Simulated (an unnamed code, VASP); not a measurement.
# NiTe2 (Melonite): VASP beside the unnamed code

One calculation is typed for both programs; each brings its own data sets and cutoff. How far apart do they land?

Main program and level: unnamed code; plane waves, with VASP 6.6.1 beside it; single point at PBE, DFT+U.

The database entry behind the starting cell differs from later determinations by our own check (c about 0.7 % long), so it need not match the best structure at ambient conditions.

### 1. The structure

It takes space group P-3m1 (No. 164, trigonal). The conventional cell has a = 3.861 Å, b = 3.861 Å, c = 5.297 Å, α = 90.00°, β = 90.00°, γ = 120.00°. Ni has 6 Te at 2.59 Å nearest. Nearest to Te lie 3 Ni at 2.59 Å. Farther neighbours and most contacts between anions are not listed.

Coordinates:

```cif
data_structure
_symmetry_space_group_name_H-M 'P 1'
_symmetry_Int_Tables_number 1
_cell_length_a 3.8610
_cell_length_b 3.8610
_cell_length_c 10.5940
_cell_angle_alpha 90.000
_cell_angle_beta 90.000
_cell_angle_gamma 120.000
_cell_volume 136.77
loop_
_atom_site_label
_atom_site_type_symbol
_atom_site_fract_x
_atom_site_fract_y
_atom_site_fract_z
_atom_site_occupancy
Ni1 Ni 0.00000 0.00000 0.00000 1
Ni2 Ni 0.00000 0.00000 0.50000 1
Te3 Te 0.33333 0.66667 0.12500 1
Te4 Te 0.33333 0.66667 0.62500 1
Te5 Te 0.66667 0.33333 0.37500 1
Te6 Te 0.66667 0.33333 0.87500 1
```

### 2. The unnamed code: single point, PBE, DFT+U

The unnamed code runs on its default PAW (the set named soft_2) files.

With cell and atoms fixed, the geometry can't cause a difference; cores, projectors, grids and the points listed under the comparison can.

File input.yaml:

```yaml
crystal:
  lattice:
    - [3.861, 0.0, 0.0]
    - [-1.9305, 3.343724084, 0.0]
    - [0.0, 0.0, 10.594]
  atoms:
    - { symbol: Ni, position: [0.0, 0.0, 0.0], spin: 2.0 }
    - { symbol: Ni, position: [0.0, 0.0, 0.5], spin: -2.0 }
    - { symbol: Te, position: [0.3333333333, 0.6666666667, 0.125] }
    - { symbol: Te, position: [0.3333333333, 0.6666666667, 0.625] }
    - { symbol: Te, position: [0.6666666667, 0.3333333333, 0.375] }
    - { symbol: Te, position: [0.6666666667, 0.3333333333, 0.875] }
hamiltonian:
  xc: pbe
  pseudopotentials: { kind: paw }
  hubbard: { sites: [{ species: Ni, l: d, u_eff: 6.0 }] }
magnetization:
  spin_polarized: true
kpoints:
  mp_grid: { grid: [8, 8, 3] }
scf:
  occupations: { method: fermi_dirac, width: 0.1 }
  n_extra_bands: 9
output:
  forces: true
  stress: true
  eigenvalues: true
```

On the command line:

```
> dft run input.yaml --threads 4 --pin off --max-ram 9216MiB --backend cpu --events-out ev --progress --plain --runs-dir out
```

Numbers of over 12 decimals in the logs are rounded to 6 here.

Output:

```text
Ni: projections on atomic orbitals take those of the free atom [Ne] 3s2 3p6 3d8 4s2, of charge +0.00 (hamiltonian.pseudopotentials.projection_atoms); the dataset's partial waves leave at most 1.6e-6 of an orbital's norm unspanned inside its sphere
Te: projections on atomic orbitals take those of the free atom [Kr] 4d10 5s2 5p4, of charge +0.00 (hamiltonian.pseudopotentials.projection_atoms); the dataset's partial waves leave at most 7.8e-6 of an orbital's norm unspanned inside its sphere
scf.n_extra_bands = 9 over 50 filled bands (N_el = 100.0): the run solves 59 bands
Engine: dft, aarch64-unknown-linux-gnu
Pseudopotentials: kind: paw
Pseudopotential: Ni, paw, valence charge 18, recommended cutoff 420 eV (normal), Ni.paw
Pseudopotential: Te, paw, valence charge 16, recommended cutoff 420 eV (normal), Te.paw
Functional definition: PBE
  parameter kappa = 0.804
  parameter beta = 0.066725
  exchange = pbe_x(kappa = kappa, mu = beta*pi^2/3)
  correlation = pbe_c(beta = beta)
Crystal: 6 atoms, lattice volume = 136.770 Å³
Basis set: ecut = 420 eV, 2687 PW (Γ), exchange–correlation on 54×54×144 points (8 copies of the dense FFT grid, shifted against one another)
Bands: 59, of which v1, the nominal top of the filled ones, is band 50 counted from 1 (49 counted from 0)
Symmetry: 12 space group operations
Space group: P-3m1 (ITA 164), of the structure as read, at distance tolerance 5.2e-5 Å
Magnetic group: BNS 164.90 (UNI 1320), of the structure as read, at distance tolerance 5.2e-5 Å
k-points: 25 of 192
Non-local potential: Ni, projectors of the file, l = 0: 3, l = 1: 2, l = 2: 3, l = 3: 1
Non-local potential: Te, projectors of the file, l = 0: 2, l = 1: 2, l = 2: 2, l = 3: 2
PAW form: soft (Blöchl's): semilocal exchange-correlation on the pseudo side does not see the compensation charge
PAW one-centre angular grid: Ni, 590 points (default); XC on 64 Gauss nodes
PAW one-centre angular grid: Te, 590 points (default); XC on 64 Gauss nodes
Initial density: superposition of atomic densities (chi_scale 0.1, normalization cell)
Starting moments: Σ|m| = 4 μB on 2 of 6 sites
Starting magnetic order: antiferromagnet; a translation exchanges its spin sublattices: spin-degenerate at every k-point
Initial wavefunctions: pseudopotential atomic-orbital guess
Functional: x = pbe(κ = 0.804, μ = 0.219515), c = pbe(β = 0.066725)
SCF iter   1: F=—  HF=-39597.643435 eV  |F-HF|=—  |Δ(HF+E_count)|=         —  Δρ=1.23e-1 (↑1.23e-1 ↓1.23e-1)  dr2=3.84e1  dr2_m=1.03e1  M=0.000 μB ∫|m|=0.718 μB  β_m=0.30  ethr=3.10e-3  ⟨swp⟩=7.2  Hψ=5412  notcnv=0  defer=10
preconditioner: auto → Kerker (q_TF=auto, 2.590 Å⁻¹)  [metal: Δε(μ)=0.033 eV  Ē_g=9.379 eV  σ=0.100 eV  W_gap=0.08  n_scr=50 (ndim 8)  ℏωp=21.1 eV  f_vac=0.004  D(μ)=2.67/eV (n_scr^D=12)]
spin=Collinear: Kerker preconditioning applied to the charge; magnetization (m = ρ↑ − ρ↓) channel mixes plain (no charge-response kernel on spin).
SCF iter   2: F=—  HF=-39595.212476 eV  |F-HF|=—  |Δ(HF+E_count)|=    2.43e0  Δρ=5.15e-2 (↑5.15e-2 ↓5.15e-2)  dr2=3.40e0  dr2_m=2.92e0  M=0.000 μB ∫|m|=1.295 μB  β_m=0.30  ethr=3.10e-3  ⟨swp⟩=3.8  Hψ=3456  notcnv=0  defer=25
SCF iter   3: F=—  HF=-39595.279211 eV  |F-HF|=—  |Δ(HF+E_count)|=   6.67e-2  Δρ=4.37e-2 (↑4.37e-2 ↓4.37e-2)  dr2=3.57e0  dr2_m=2.08e0  M=0.000 μB ∫|m|=1.058 μB  β_m=0.30  ethr=3.10e-3  ⟨swp⟩=2.0  Hψ=2080  notcnv=0  defer=25
SCF iter   4: F=—  HF=-39595.565661 eV  |F-HF|=—  |Δ(HF+E_count)|=   2.86e-1  Δρ=4.92e-2 (↑4.92e-2 ↓4.92e-2)  dr2=1.03e1  dr2_m=2.45e-1  M=0.000 μB ∫|m|=1.760 μB  β_m=0.30  ethr=3.10e-3  ⟨swp⟩=3.6  Hψ=2483  notcnv=0  defer=25
SCF iter   5: F=—  HF=-39595.144802 eV  |F-HF|=—  |Δ(HF+E_count)|=   4.21e-1  Δρ=2.40e-2 (↑2.40e-2 ↓2.40e-2)  dr2=3.67e-1  dr2_m=6.57e-1  M=0.000 μB ∫|m|=1.191 μB  β_m=0.30  ethr=3.10e-3  ⟨swp⟩=3.0  Hψ=2413  notcnv=0  defer=25
SCF iter   6: F=—  HF=-39595.344225 eV  |F-HF|=—  |Δ(HF+E_count)|=   1.99e-1  Δρ=2.02e-2 (↑2.02e-2 ↓2.02e-2)  dr2=1.35e0  dr2_m=1.80e-1  M=0.000 μB ∫|m|=1.419 μB  β_m=0.30  ethr=3.67e-4  ⟨swp⟩=3.1  Hψ=2349  notcnv=0  defer=25
SCF iter   7: F=—  HF=-39595.264464 eV  |F-HF|=—  |Δ(HF+E_count)|=   7.98e-2  Δρ=1.67e-2 (↑1.67e-2 ↓1.67e-2)  dr2=2.47e-1  dr2_m=2.66e-1  M=0.000 μB ∫|m|=1.153 μB  β_m=0.30  ethr=3.67e-4  ⟨swp⟩=2.6  Hψ=2235  notcnv=0  defer=25
SCF iter   8: F=—  HF=-39595.340916 eV  |F-HF|=—  |Δ(HF+E_count)|=   7.65e-2  Δρ=1.52e-2 (↑1.52e-2 ↓1.52e-2)  dr2=3.11e-1  dr2_m=1.98e-1  M=0.000 μB ∫|m|=1.067 μB  β_m=0.30  ethr=2.47e-4  ⟨swp⟩=1.1  Hψ=1616  notcnv=0  defer=25
Mixer restart at iter 8: flushing history
spin-set hold released at iteration 8 (site moments contracting): the magnetisation degrees of freedom join the quasi-Newton model from the next iteration; the mixer history was flushed
SCF iter   9: F=—  HF=-39595.367138 eV  |F-HF|=—  |Δ(HF+E_count)|=   2.62e-2  Δρ=9.26e-3 (↑9.26e-3 ↓9.26e-3)  dr2=4.91e-3  dr2_m=1.07e-1  M=0.000 μB ∫|m|=1.068 μB  β_m=0.44  ethr=2.47e-4  ⟨swp⟩=2.0  Hψ=2015  notcnv=0  defer=25
[...]
SCF 1 converged in 22 iterations: F = -39595.444100 eV  dr2 = 3.59e-9
[...]
k-points: 98 of 192 (time reversal used)
[...]
preconditioner: auto → Kerker (q_TF=auto, 2.590 Å⁻¹)  [metal: Δε(μ)=0.033 eV  Ē_g=9.380 eV  σ=0.100 eV  W_gap=0.08  n_scr=50 (ndim 8)  ℏωp=21.1 eV  f_vac=0.004  D(μ)=2.67/eV (n_scr^D=6)]
spin=Collinear: Kerker preconditioning applied to the charge; magnetization (m = ρ↑ − ρ↓) channel mixes plain (no charge-response kernel on spin).
[...]
SCF iter   3: F=—  HF=-39595.546490 eV  |F-HF|=—  |Δ(HF+E_count)|=   3.48e-1  Δρ=4.63e-2 (↑4.63e-2 ↓4.63e-2)  dr2=5.26e0  dr2_m=2.02e0  M=0.000 μB ∫|m|=0.943 μB  β_m=0.37  ethr=3.10e-3  ⟨swp⟩=2.0  Hψ=18314  notcnv=0  defer=196
SCF iter   4: F=—  HF=-39595.440149 eV  |F-HF|=—  |Δ(HF+E_count)|=   1.06e-1  Δρ=2.39e-2 (↑2.39e-2 ↓2.39e-2)  dr2=1.48e0  dr2_m=8.38e-2  M=-0.000 μB ∫|m|=0.883 μB  β_m=0.73  ethr=3.10e-3  ⟨swp⟩=3.1  Hψ=18083  notcnv=0  defer=196
SCF iter   5: F=—  HF=-39595.559722 eV  |F-HF|=—  |Δ(HF+E_count)|=   1.20e-1  Δρ=2.09e-2 (↑2.09e-2 ↓2.09e-2)  dr2=1.64e0  dr2_m=1.37e-3  M=0.000 μB ∫|m|=0.718 μB  β_m=0.86  ethr=1.48e-3  ⟨swp⟩=2.1  Hψ=14520  notcnv=0  defer=196
SCF iter   6: F=—  HF=-39595.431539 eV  |F-HF|=—  |Δ(HF+E_count)|=   1.28e-1  Δρ=2.69e-3 (↑2.53e-3 ↓2.69e-3)  dr2=2.20e-2  dr2_m=4.18e-3  M=-0.000 μB ∫|m|=0.498 μB  β_m=0.93  ethr=1.48e-3  ⟨swp⟩=2.0  Hψ=15548  notcnv=0  defer=196
SCF iter   7: F=—  HF=-39595.437365 eV  |F-HF|=—  |Δ(HF+E_count)|=   5.83e-3  Δρ=3.15e-3 (↑3.15e-3 ↓2.54e-3)  dr2=2.82e-2  dr2_m=2.89e-3  M=0.000 μB ∫|m|=0.424 μB  β_m=0.93  ethr=2.20e-5  ⟨swp⟩=1.7  Hψ=13935  notcnv=0  defer=196
SCF iter   8: F=—  HF=-39595.441692 eV  |F-HF|=—  |Δ(HF+E_count)|=   4.33e-3  Δρ=4.29e-3 (↑2.03e-3 ↓4.29e-3)  dr2=4.56e-2  dr2_m=1.76e-3  M=-0.002 μB ∫|m|=0.361 μB  β_m=0.61  ethr=2.20e-5  ⟨swp⟩=2.0  Hψ=21361  notcnv=0  defer=196
SCF iter   9: F=—  HF=-39595.439406 eV  |F-HF|=—  |Δ(HF+E_count)|=   2.29e-3  Δρ=1.50e-3 (↑1.50e-3 ↓1.41e-3)  dr2=6.49e-3  dr2_m=9.81e-4  M=0.000 μB ∫|m|=0.333 μB  β_m=0.80  ethr=2.20e-5  ⟨swp⟩=2.0  Hψ=15308  notcnv=0  defer=196
SCF iter  10: F=—  HF=-39595.442399 eV  |F-HF|=—  |Δ(HF+E_count)|=   2.99e-3  Δρ=1.49e-3 (↑1.48e-3 ↓1.49e-3)  dr2=1.02e-2  dr2_m=5.26e-4  M=0.000 μB ∫|m|=0.238 μB  β_m=0.63  ethr=6.49e-6  ⟨swp⟩=1.9  Hψ=13673  notcnv=0  defer=196
SCF iter  11: F=—  HF=-39595.443749 eV  |F-HF|=—  |Δ(HF+E_count)|=   1.35e-3  Δρ=5.22e-4 (↑5.22e-4 ↓4.92e-4)  dr2=1.36e-3  dr2_m=1.31e-4  M=0.001 μB ∫|m|=0.090 μB  β_m=0.91  ethr=6.49e-6  ⟨swp⟩=2.0  Hψ=14707  notcnv=0  defer=196
SCF iter  12: F=—  HF=-39595.444149 eV  |F-HF|=—  |Δ(HF+E_count)|=   4.00e-4  Δρ=4.53e-4 (↑4.30e-4 ↓4.53e-4)  dr2=8.34e-4  dr2_m=4.03e-6  M=0.001 μB ∫|m|=0.012 μB  β_m=0.86  ethr=1.36e-6  ⟨swp⟩=2.0  Hψ=15251  notcnv=0  defer=196
an SCF from antiferromagnetic starting moments (2.00, -2.00, 0.00, 0.00, 0.00, 0.00 Bohr magnetons, atom by atom) was given up at its iteration 12, 19.11 meV above the state that the run had reached, since its moments had collapsed: that state stands
WARN: the starting moments were not kept: 1 of 2 ended reversed and 1 kept their direction, counting a site from 0.1 of the cell's largest site moment. The largest reversed, site 0 (counted from 0, in the order of the report's site_moments_mub), started with +2.0 μB and closes at -4.6e-1 μB in its sphere. The starting moments cancel, and the net magnetisation is 7.3e-1 μB in size, over 0.1 of its absolute magnetisati [...]
SCF converged after 2 iterations
Stability not told: the lowest value that the SCF's own minimisation read on its close, 1.4e-1 (residual 1.0e-4), is positive but too near zero to vouch for directions that it does not look along: no lower mode is shown, and none is ruled out
Magnetization: -0.7256 μB (49.6372 up, 50.3628 down)
Absolute magnetization: 1.2657 μB (∫|ρ↑−ρ↓|, with the PAW one-centre terms)
Spin contamination: 0.2099 ħ² per cell (⟨S²⟩ above its minimum at these occupations)
Per-site moments (μB) at R_I (Å): [(-0.458782, 1.069541), (-0.458783, 1.069541), (0.027984, 1.069541), (0.027984, 1.069541), (0.027984, 1.069541), (0.027984, 1.069541)]
Free energy (F): -39595.463260 eV
Harris-Foulkes:  -39595.463260 eV  (|F-HF|=2.62e-10)
Internal energy: -39595.365619 eV  (E = F + TS)
E sigma→0 (E₀):  -39595.414440 eV
Entropy (-TS):   -0.097641 eV (-16.273 meV/atom)
Fermi energy:    12.141620 eV
--- Per-component energies (eV) ---
  E_band       = -1648.194465
  E_kinetic    = 1295.753907
  E_local      = -14101.588104  (includes V_loc(G=0)·N_el)
  E_nonlocal   = 48.540261
  E_hartree    = 7194.357396
  E_xc         = -666.946902
  E_vxc        = -635.671456  (∫ρ·V_xc dr)
  E_hubbard    = 4.699057  (on-site DFT+U / exact-exchange correction)
  E_vhub       = -44.416423  (the Hubbard potential's part of the band-sum identity)
  E_paw        = -21925.127557  (= ΣΔE_a)
  E_vpaw       = -2599.527100  (= ΣTr[D̂ρ^β])
  E_aug_tail   = 0.000383  (compensation charges beyond the density's cutoff)
  E_ewald      = -11445.054062
  E_smearing   = -0.097641  (= −TS)
  E_closure    = 0.000000  (closes the sum)
  Σ components = -39595.463260   (vs F -39595.463260, Δ=0.00e0)
--- Forces (eV/Å), atoms counted from 1 ---
  atom   1  Ni     0.00000000    -0.00000000     0.00000000
  atom   2  Ni    -0.00000000    -0.00000000     0.00000000
  atom   3  Te     0.00000000    -0.00000000     0.08375730
  atom   4  Te     0.00000000    -0.00000000     0.08375716
  atom   5  Te    -0.00000000     0.00000000    -0.08375716
  atom   6  Te    -0.00000000     0.00000000    -0.08375730
  max |Σ_I F_I| component: 8.67e-19 eV/Å
--- Stress (GPa, compression-positive) ---
        1.953511       0.000000       0.000000
        0.000000       1.953511       0.000000
        0.000000       0.000000       0.712174
  P = ⅓ Tr σ = 1.5397 GPa (15.397 kbar)
--- Band table (eV; the first three rows and the last of 50) ---
  k-point 0 ↑: bands = [... 46 lower, 11.9748, 12.5381, 12.5381, 13.3020, 13.3020, 14.0720, 14.0720, 14.4751, ... 5 higher]
  k-point 1 ↑: bands = [... 46 lower, 12.3106, 12.3438, 12.3438, 13.5403, 13.5403, 13.7762, 13.9051, 13.9051, ... 5 higher]
  k-point 2 ↑: bands = [... 46 lower, 11.7928, 11.8005, 12.0648, 12.8524, 13.1674, 13.6795, 13.8335, 14.3375, ... 5 higher]
  k-point 24 ↓: bands = [... 46 lower, 9.1915, 9.3515, 9.6642, 10.3292, 11.6295, 12.3669, 12.9473, 13.6414, ... 5 higher]
Occupation matrices written to <dir>
```

The job ended after 2.2 min (4 threads of Arm Neoverse V1, shared host; peak memory 1.5 GiB).

In the SCF lines HF is the Harris–Foulkes energy and dr2 the Hartree energy of the density residual, in eV; the loop may stop once dr2 is under the threshold and the program's other checks hold. Hψ counts applications of the Hamiltonian.

The run ends at a pressure of 1.54 GPa, with forces up to 0.084 eV/Å.

(Part 1 of 2 ends here.)

[Lines on the potential files, build, host, timing and source positions are cut from VASP's logs without a mark.]

[Logs are printed without paths, hosts, clocks, repeated set-up lines and the standing remarks that a program may print on its own settings, such as how far it seeks lower states.]

[Hosts, paths, dates, database ids (printed as entryN), source tags and the programs' standing remarks are cut or masked in the printed files.]
